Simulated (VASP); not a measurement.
# TiPd (Pm-3m) in VASP: notebook

Runs on TiPd. Level: PBEsol. Tasks: single point.

Program: VASP 6.6.1. These are calculated values, not measurements. Logs are shortened: lines on timing, memory, paths and dates and some standing lists are left out, and cuts for length are marked.

### Step 1. The cell of the first run

It takes space group Pm-3m (No. 221, cubic). Conventional cell: a = 3.180 Å, b = 3.180 Å, c = 3.180 Å, α = 90.00°, β = 90.00°, γ = 90.00°. Ti (site symmetry m-3m) has 8 Pd at 2.75 Å and 6 Ti at 3.18 Å within 3.6 Å. Within 3.6 Å of Pd (site symmetry m-3m) lie 8 Ti at 2.75 Å and 6 Pd at 3.18 Å.

### Step 2. Single point, PBEsol

Input file INCAR:

```
SYSTEM = TiPd
PREC     = Accurate       ! precision mode
ENCUT    = 520            ! plane-wave cutoff, eV
EDIFF    = 1E-7           ! SCF threshold, eV
ISMEAR   = -1             ! smearing method
SIGMA    = 0.1            ! smearing width, eV
LREAL    = .FALSE.        ! projectors in reciprocal space
LASPH    = .TRUE.         ! aspherical terms in the spheres
NELM     = 80             ! most SCF steps
ALGO     = Normal         ! electronic algorithm
ISIF     = 2              ! what is computed and relaxed
LWAVE    = .FALSE.        ! write WAVECAR
LCHARG   = .FALSE.        ! write CHGCAR
GGA      = PS             ! functional
NBANDS   = 18             ! bands
```

Input file KPOINTS:

```
regular mesh
0
G
  9 9 9
  0 0 0
```

Input file POSCAR:

```
TiPd
1.0
    3.1800000000      0.0000000000      0.0000000000
    0.0000000000      3.1800000000      0.0000000000
    0.0000000000      0.0000000000      3.1800000000
Ti Pd
1 1
Direct
    0.5000000000      0.5000000000      0.5000000000
    0.0000000000      0.0000000000      0.0000000000
```

Potentials or basis: VASP PAW PBE potentials, release 64 (Ti_sv, Pd).

Command:

```console
cat potpaw_PBE.64/Ti_sv/POTCAR potpaw_PBE.64/Pd/POTCAR > POTCAR
mpirun -np 1 vasp_std > vasp.out
```

OUTCAR:

```text
SYSTEM = TiPd
   PREC = Accurate
   ENCUT = 520
   EDIFF = 1E-7
   ISMEAR = -1
   LREAL = .FALSE.
   LASPH = .TRUE.
   NELM = 80
   ISIF = 2
   GGA = PS

 ion  position               nearest neighbor table
   1  0.500  0.500  0.500-   2 2.75   2 2.75   2 2.75   2 2.75   2 2.75   2 2.75   2 2.75   2 2.75

   2  0.000  0.000  0.000-   1 2.75   1 2.75   1 2.75   1 2.75   1 2.75   1 2.75   1 2.75   1 2.75

  LATTYP: Found a simple cubic cell.
 ALAT       =     3.1800000000

  Lattice vectors:

 A1 = (   3.1800000000,   0.0000000000,   0.0000000000)
 A2 = (   0.0000000000,   3.1800000000,   0.0000000000)
 A3 = (   0.0000000000,   0.0000000000,   3.1800000000)

Analysis of symmetry for initial positions (statically):
=====================================================================
 Subroutine PRICEL returns:
 Original cell was already a primitive cell.

 Routine SETGRP: Setting up the symmetry group for a
 simple cubic supercell.

 Subroutine GETGRP returns: Found 48 space group operations
[... 9 lines left out ...]

 Routine SETGRP: Setting up the symmetry group for a
 simple cubic supercell.

 Subroutine GETGRP returns: Found 48 space group operations
[... 11 lines left out ...]
                                     Primitive cell

  volume of cell :      32.1574

  direct lattice vectors                    reciprocal lattice vectors
     3.180000000  0.000000000  0.000000000     0.314465409  0.000000000  0.000000000
     0.000000000  3.180000000  0.000000000     0.000000000  0.314465409  0.000000000
     0.000000000  0.000000000  3.180000000     0.000000000  0.000000000  0.314465409

  length of vectors
     3.180000000  3.180000000  3.180000000     0.314465409  0.314465409  0.314465409

  position of ions in fractional coordinates (direct lattice)
     0.500000000  0.500000000  0.500000000
     0.000000000  0.000000000  0.000000000

  ion indices of the primitive-cell ions
   primitive index   ion index
                 1           1
                 2           2

----------------------------------------------------------------------------------------

 KPOINTS: regular mesh

Automatic generation of k-mesh.
 Grid dimensions read from file:
 generate k-points for:    9    9    9

 Generating k-lattice:

  Cartesian coordinates                     Fractional coordinates (reciprocal lattice)
     0.034940601  0.000000000  0.000000000     0.111111111  0.000000000  0.000000000
     0.000000000  0.034940601  0.000000000     0.000000000  0.111111111  0.000000000
     0.000000000  0.000000000  0.034940601     0.000000000  0.000000000  0.111111111

  Length of vectors
     0.034940601  0.034940601  0.034940601

  Shift w.r.t. Gamma in fractional coordinates (k-lattice)
     0.000000000  0.000000000  0.000000000

 Subroutine IBZKPT returns following result:
 ===========================================

 Found     35 irreducible k-points:

 Following reciprocal coordinates:
            Coordinates               Weight
  0.000000  0.000000  0.000000      1.000000
  0.111111  0.000000  0.000000      6.000000
  0.222222  0.000000  0.000000      6.000000
  0.333333  0.000000  0.000000      6.000000
  0.444444  0.000000  0.000000      6.000000
  0.111111  0.111111  0.000000     12.000000
[... 16 lines left out ...]
  0.333333  0.333333  0.111111     24.000000
  0.444444  0.333333  0.111111     48.000000
 [... further k-points ...]
   k-points           NKPTS =     35   k-points in BZ     NKDIM =     35   number of bands    NBANDS=     18
   number of dos      NEDOS =    301   number of ions     NIONS =      2
   total plane-waves  NPLWV =  13824
   dimension x,y,z NGX =    24 NGY =   24 NGZ =   24
   dimension x,y,z NGXF=    48 NGYF=   48 NGZF=   48
   ions per type =               1   1
   NGX,Y,Z   is equivalent  to a cutoff of  12.55, 12.55, 12.55 a.u.
   NGXF,Y,Z  is equivalent  to a cutoff of  25.09, 25.09, 25.09 a.u.
 SYSTEM =  TiPd
   PREC   = accura    normal or accurate (medium, high low for compatibility)
   ISTART =      0    job   : 0-new  1-cont  2-samecut
   ICHARG =      2    charge: 1-file 2-atom 10-const
   ISPIN  =      1    spin polarized calculation?
   LNONCOLLINEAR =      F non collinear calculations
   LSORBIT =      F    spin-orbit coupling
   LASPH  =      T    aspherical Exc in radial PAW
   ENCUT  =  520.0 eV  38.22 Ry    6.18 a.u.   5.91  5.91  5.91*2*pi/ulx,y,z
   NELM   =     80;   NELMIN=  2; NELMDL= -5     # of ELM steps
   EDIFF  = 0.1E-06   stopping-criterion for ELM
   LREAL  =      F    real-space projection
   EDIFFG = 0.1E-05   stopping-criterion for IOM
   NSW    =      0    number of steps for IOM
   IBRION =     -1    ionic relax: 0-MD 1-quasi-New 2-CG
   NFREE  =      0    steps in history (QN), initial steepest desc. (CG)
   ISIF   =      2    stress and relaxation
   ISYM   =      2    0-nonsym 1-usesym 2-fastsym
   POTIM  = 0.5000    time-step for ionic-motion
   TEBEG  =    0.0;   TEEND  =   0.0 temperature during run
   PSTRESS=    0.0 pullay stress
   NELECT =      22.0000    total number of electrons
   NUPDOWN=      -1.0000    fix difference up-down
   EMIN   =  10.00;   EMAX   =-10.00  energy-range for DOS
   EFERMI =   0.00;   METHOD = LEGACY
   ISMEAR =    -1;   SIGMA  =   0.10  broadening in eV -4-tet -1-fermi 0-gaus
   EFERMI_NEDOS =   21; number of points for ismear=-14 and -15
   IALGO  =     38    algorithm
   IMIX   =      4    mixing-type and parameters
     AMIX     =   0.40;   BMIX     =  1.00
     AMIX_MAG =   1.60;   BMIX_MAG =  1.00
  volume/ion in A,a.u.               =      16.08       108.50
  Fermi-wavevector in a.u.,A,eV,Ry     =   1.442520  2.725968 28.311885  2.080865
  Thomas-Fermi vector in A             =   2.561031
   LORBIT       =      0    0 simple, 1 ext, 2 COOP (PROOUT), +10 PAW based schemes
   GGA     = PS    functional components
   LHFCALC =     F    Hartree Fock is set to
   AEXX    =    0.0000 exact exchange contribution
   IVDW    =     0    specifies the selected vdW correction
   LEPSILON=     F    determine dielectric tensor
   LRPA    =     F    only Hartree local field effects (RPA)
 non-spin polarized calculation
  energy-cutoff  :      520.00
  volume of cell :       32.16
 maximum number of plane-waves:       883
 NGX is ok and might be reduce to    24
   NGX = 11   NGY = 11   NGZ = 11

 number of electron      21.9999991 magnetization

 Free energy of the ion-electron system (eV)
  ---------------------------------------------------
  ext. energy  EPLUGINS =         0.00000000
  ---------------------------------------------------
  free energy    TOTEN  =       -15.27671873 eV

  energy without entropy =      -15.16916722  energy(sigma->0) =      -15.22294297

 E-fermi :   9.5082     XC(G=0): -12.4448

 val. band max:        9.4999412163   @ k =   0.3333   0.3333   0.0000
 cond. band min:       9.5294773805   @ k =   0.3333   0.3333   0.1111
 fundamental gap:      0.0295361642
 Fermi energy:         9.5081602322

 k-point     1 :       0.0000    0.0000    0.0000
  band No.  band energies     occupation
      1     -47.8068      2.00000
      2     -24.0568      2.00000
      3     -24.0568      2.00000
      4     -24.0568      2.00000
      5       2.1677      2.00000
      6       4.4021      2.00000
[... 10 lines left out ...]
     17      17.4054      0.00000
     18      17.4054      0.00000

 k-point     2 :       0.1111    0.0000    0.0000
  band No.  band energies     occupation
      1     -47.8050      2.00000
      2     -24.0759      2.00000
      3     -24.0557      2.00000
      4     -24.0557      2.00000
      5       2.3893      2.00000
      6       4.4838      2.00000
[... 10 lines left out ...]
     17      17.9650      0.00000
     18      17.9650      0.00000

 k-point     3 :       0.2222    0.0000    0.0000
  band No.  band energies     occupation
      1     -47.8006      2.00000
      2     -24.1239      2.00000
      3     -24.0530      2.00000
      4     -24.0530      2.00000
      5       3.0143      2.00000
      6       4.7096      2.00000
[... 10 lines left out ...]
     17      19.3719      0.00000
     18      19.3719      0.00000

 k-point     4 :       0.3333    0.0000    0.0000
  band No.  band energies     occupation
      1     -47.7956      2.00000
      2     -24.1781      2.00000
      3     -24.0499      2.00000
      4     -24.0499      2.00000
      5       3.8810      2.00000
      6       5.0107      2.00000
[... 10 lines left out ...]
     17      21.2406      0.00000
     18      21.2406      0.00000

 k-point     5 :       0.4444    0.0000    0.0000
  band No.  band energies     occupation
      1     -47.7923      2.00000
      2     -24.2132      2.00000
      3     -24.0479      2.00000
      4     -24.0479      2.00000
      5       4.5566      2.00000
      6       5.2465      2.00000
[... 10 lines left out ...]
     17      23.2879      0.00000
     18      23.2879      0.00000

 k-point     6 :       0.1111    0.1111    0.0000
  band No.  band energies     occupation
      1     -47.8033      2.00000
      2     -24.0763      2.00000
      3     -24.0728      2.00000
      4     -24.0546      2.00000
      5       2.6033      2.00000
      6       4.5783      2.00000
[... 307 lines left out ...]
 k-point    21 :       0.3333    0.2222    0.1111
  band No.  band energies     occupation
      1     -47.7886      2.00000
      2     -24.1672      2.00000
      3     -24.1100      2.00000
      4     -24.0618      2.00000
      5       4.4338      2.00000
      6       5.1401      2.00000
[... 10 lines left out ...]
     17      17.8507      0.00000
     18      20.3315      0.00000

 k-point    22 :       0.4444    0.2222    0.1111
  band No.  band energies     occupation
      1     -47.7856      2.00000
      2     -24.2005      2.00000
      3     -24.1067      2.00000
      4     -24.0590      2.00000
      5       4.8104      2.00000
      6       5.0427      2.00000
[... 10 lines left out ...]
     17      19.0935      0.00000
     18      20.8368      0.00000

 k-point    23 :       0.3333    0.3333    0.1111
  band No.  band energies     occupation
      1     -47.7842      2.00000
      2     -24.1627      2.00000
      3     -24.1575      2.00000
      4     -24.0571      2.00000
      5       4.5628      2.00000
      6       4.9607      2.00000
[... 10 lines left out ...]
     17      16.9058      0.00000
     18      20.5402      0.00000

 k-point    24 :       0.4444    0.3333    0.1111
  band No.  band energies     occupation
      1     -47.7813      2.00000
      2     -24.1926      2.00000
      3     -24.1556      2.00000
      4     -24.0541      2.00000
      5       4.5566      2.00000
      6       4.8509      2.00000
[... 10 lines left out ...]
     17      17.4400      0.00000
     18      18.9874      0.00000

 [... further k-points ...]
[... 5 lines left out ...]
  --------------------------------------------------------------------------------------
  -------------------------------------------------------------------------------------
  Total       -1.3783567     -1.3783567     -1.3783567     -0.0000000     -0.0000000      0.0000000
  in kB      -68.6737614    -68.6737614    -68.6737614     -0.0000000     -0.0000000      0.0000000
  external PRESSURE =     -68.6737614 kB  Pullay stress =       0.0000000 kB

 VOLUME and BASIS-vectors are now :
 -----------------------------------------------------------------------------
  energy-cutoff  :      520.00
  volume of cell :       32.16
      direct lattice vectors                 reciprocal lattice vectors
     3.180000000  0.000000000  0.000000000     0.314465409  0.000000000  0.000000000
     0.000000000  3.180000000  0.000000000     0.000000000  0.314465409  0.000000000
     0.000000000  0.000000000  3.180000000     0.000000000  0.000000000  0.314465409

 POSITION                                       TOTAL-FORCE (eV/Angst)
 -----------------------------------------------------------------------------------
      1.59000      1.59000      1.59000         0.000000      0.000000      0.000000
      0.00000      0.00000      0.00000         0.000000      0.000000      0.000000
 -----------------------------------------------------------------------------------
    total drift:                                0.000000      0.000000     -0.000000

  FREE ENERGIE OF THE ION-ELECTRON SYSTEM (eV)
  ---------------------------------------------------
  free  energy   TOTEN  =       -15.2767187308 eV

  energy  without entropy=      -15.1691672164  energy(sigma->0) =      -15.22294297
```

Run time: 10 s. Hardware: 1 thread of Intel Xeon 6975P-C, shared host; peak memory 0.15 GiB.

Results:

| Property | Result |
| --- | --- |
| Free energy | -15.2767 eV |
| Pressure | -6.9 GPa |
| Band gap on the k mesh | zero (band 11 reaches 9.95 eV, above the bottom of band 12 at 8.26 eV) |

Caveat: the PAW data sets were made with another functional, which shifts forces and pressure a little.

### Step 3. Single point, PBEsol

This run uses another cell than the first one, of 16.40 Å³/atom, 1.020 times its volume.

Input file INCAR:

```
SYSTEM = TiPd
ALGO = Normal
EDIFF = 1E-7
ENCUT = 520
GGA = PS
ISIF = 2
ISMEAR = -1
LASPH = .TRUE.
LCHARG = .FALSE.
LREAL = .FALSE.
LWAVE = .FALSE.
NBANDS = 18
NELM = 60
PREC = Accurate
SIGMA = 0.1
```

Input file KPOINTS:

```
k-points
0
G
  9 9 9
  0 0 0
```

Input file POSCAR:

```
TiPd
1.0
    3.2010602164      0.0000000000      0.0000000000
    0.0000000000      3.2010602164      0.0000000000
    0.0000000000      0.0000000000      3.2010602164
Ti Pd
1 1
Direct
    0.5000000000      0.5000000000      0.5000000000
    0.0000000000      0.0000000000      0.0000000000
```

Potentials or basis: VASP PAW PBE potentials, release 64 (Ti_sv, Pd).

Command:

```console
cat potpaw_PBE.64/Ti_sv/POTCAR potpaw_PBE.64/Pd/POTCAR > POTCAR
mpirun -np 1 vasp_std > vasp.out
```

Run time: 10 s. Hardware: 1 thread of Intel Xeon 6975P-C, shared host; peak memory 0.15 GiB.

The run converged. Its results:

| Quantity | Value |
| --- | --- |
| Free energy | -15.2442 eV |
| Pressure | -9.5 GPa |
| Band gap on the k mesh | zero (band 11 reaches 9.66 eV, above the bottom of band 12 at 8.02 eV) |

Levels at points of the mesh, in eV from the Fermi level:
```csv
k point,band 7,band 8,band 9,band 10,band 11,band 12,band 13,band 14,band 15,band 16
"(0.00, 0.00, 0.00)",-4.97,-2.95,-2.95,-2.95,0.43,0.43,2.05,2.05,2.05,7.79
```

Caveat: the PAW data sets were made with another functional, which shifts forces and pressure a little.

(Continued in part 2 of 3.)
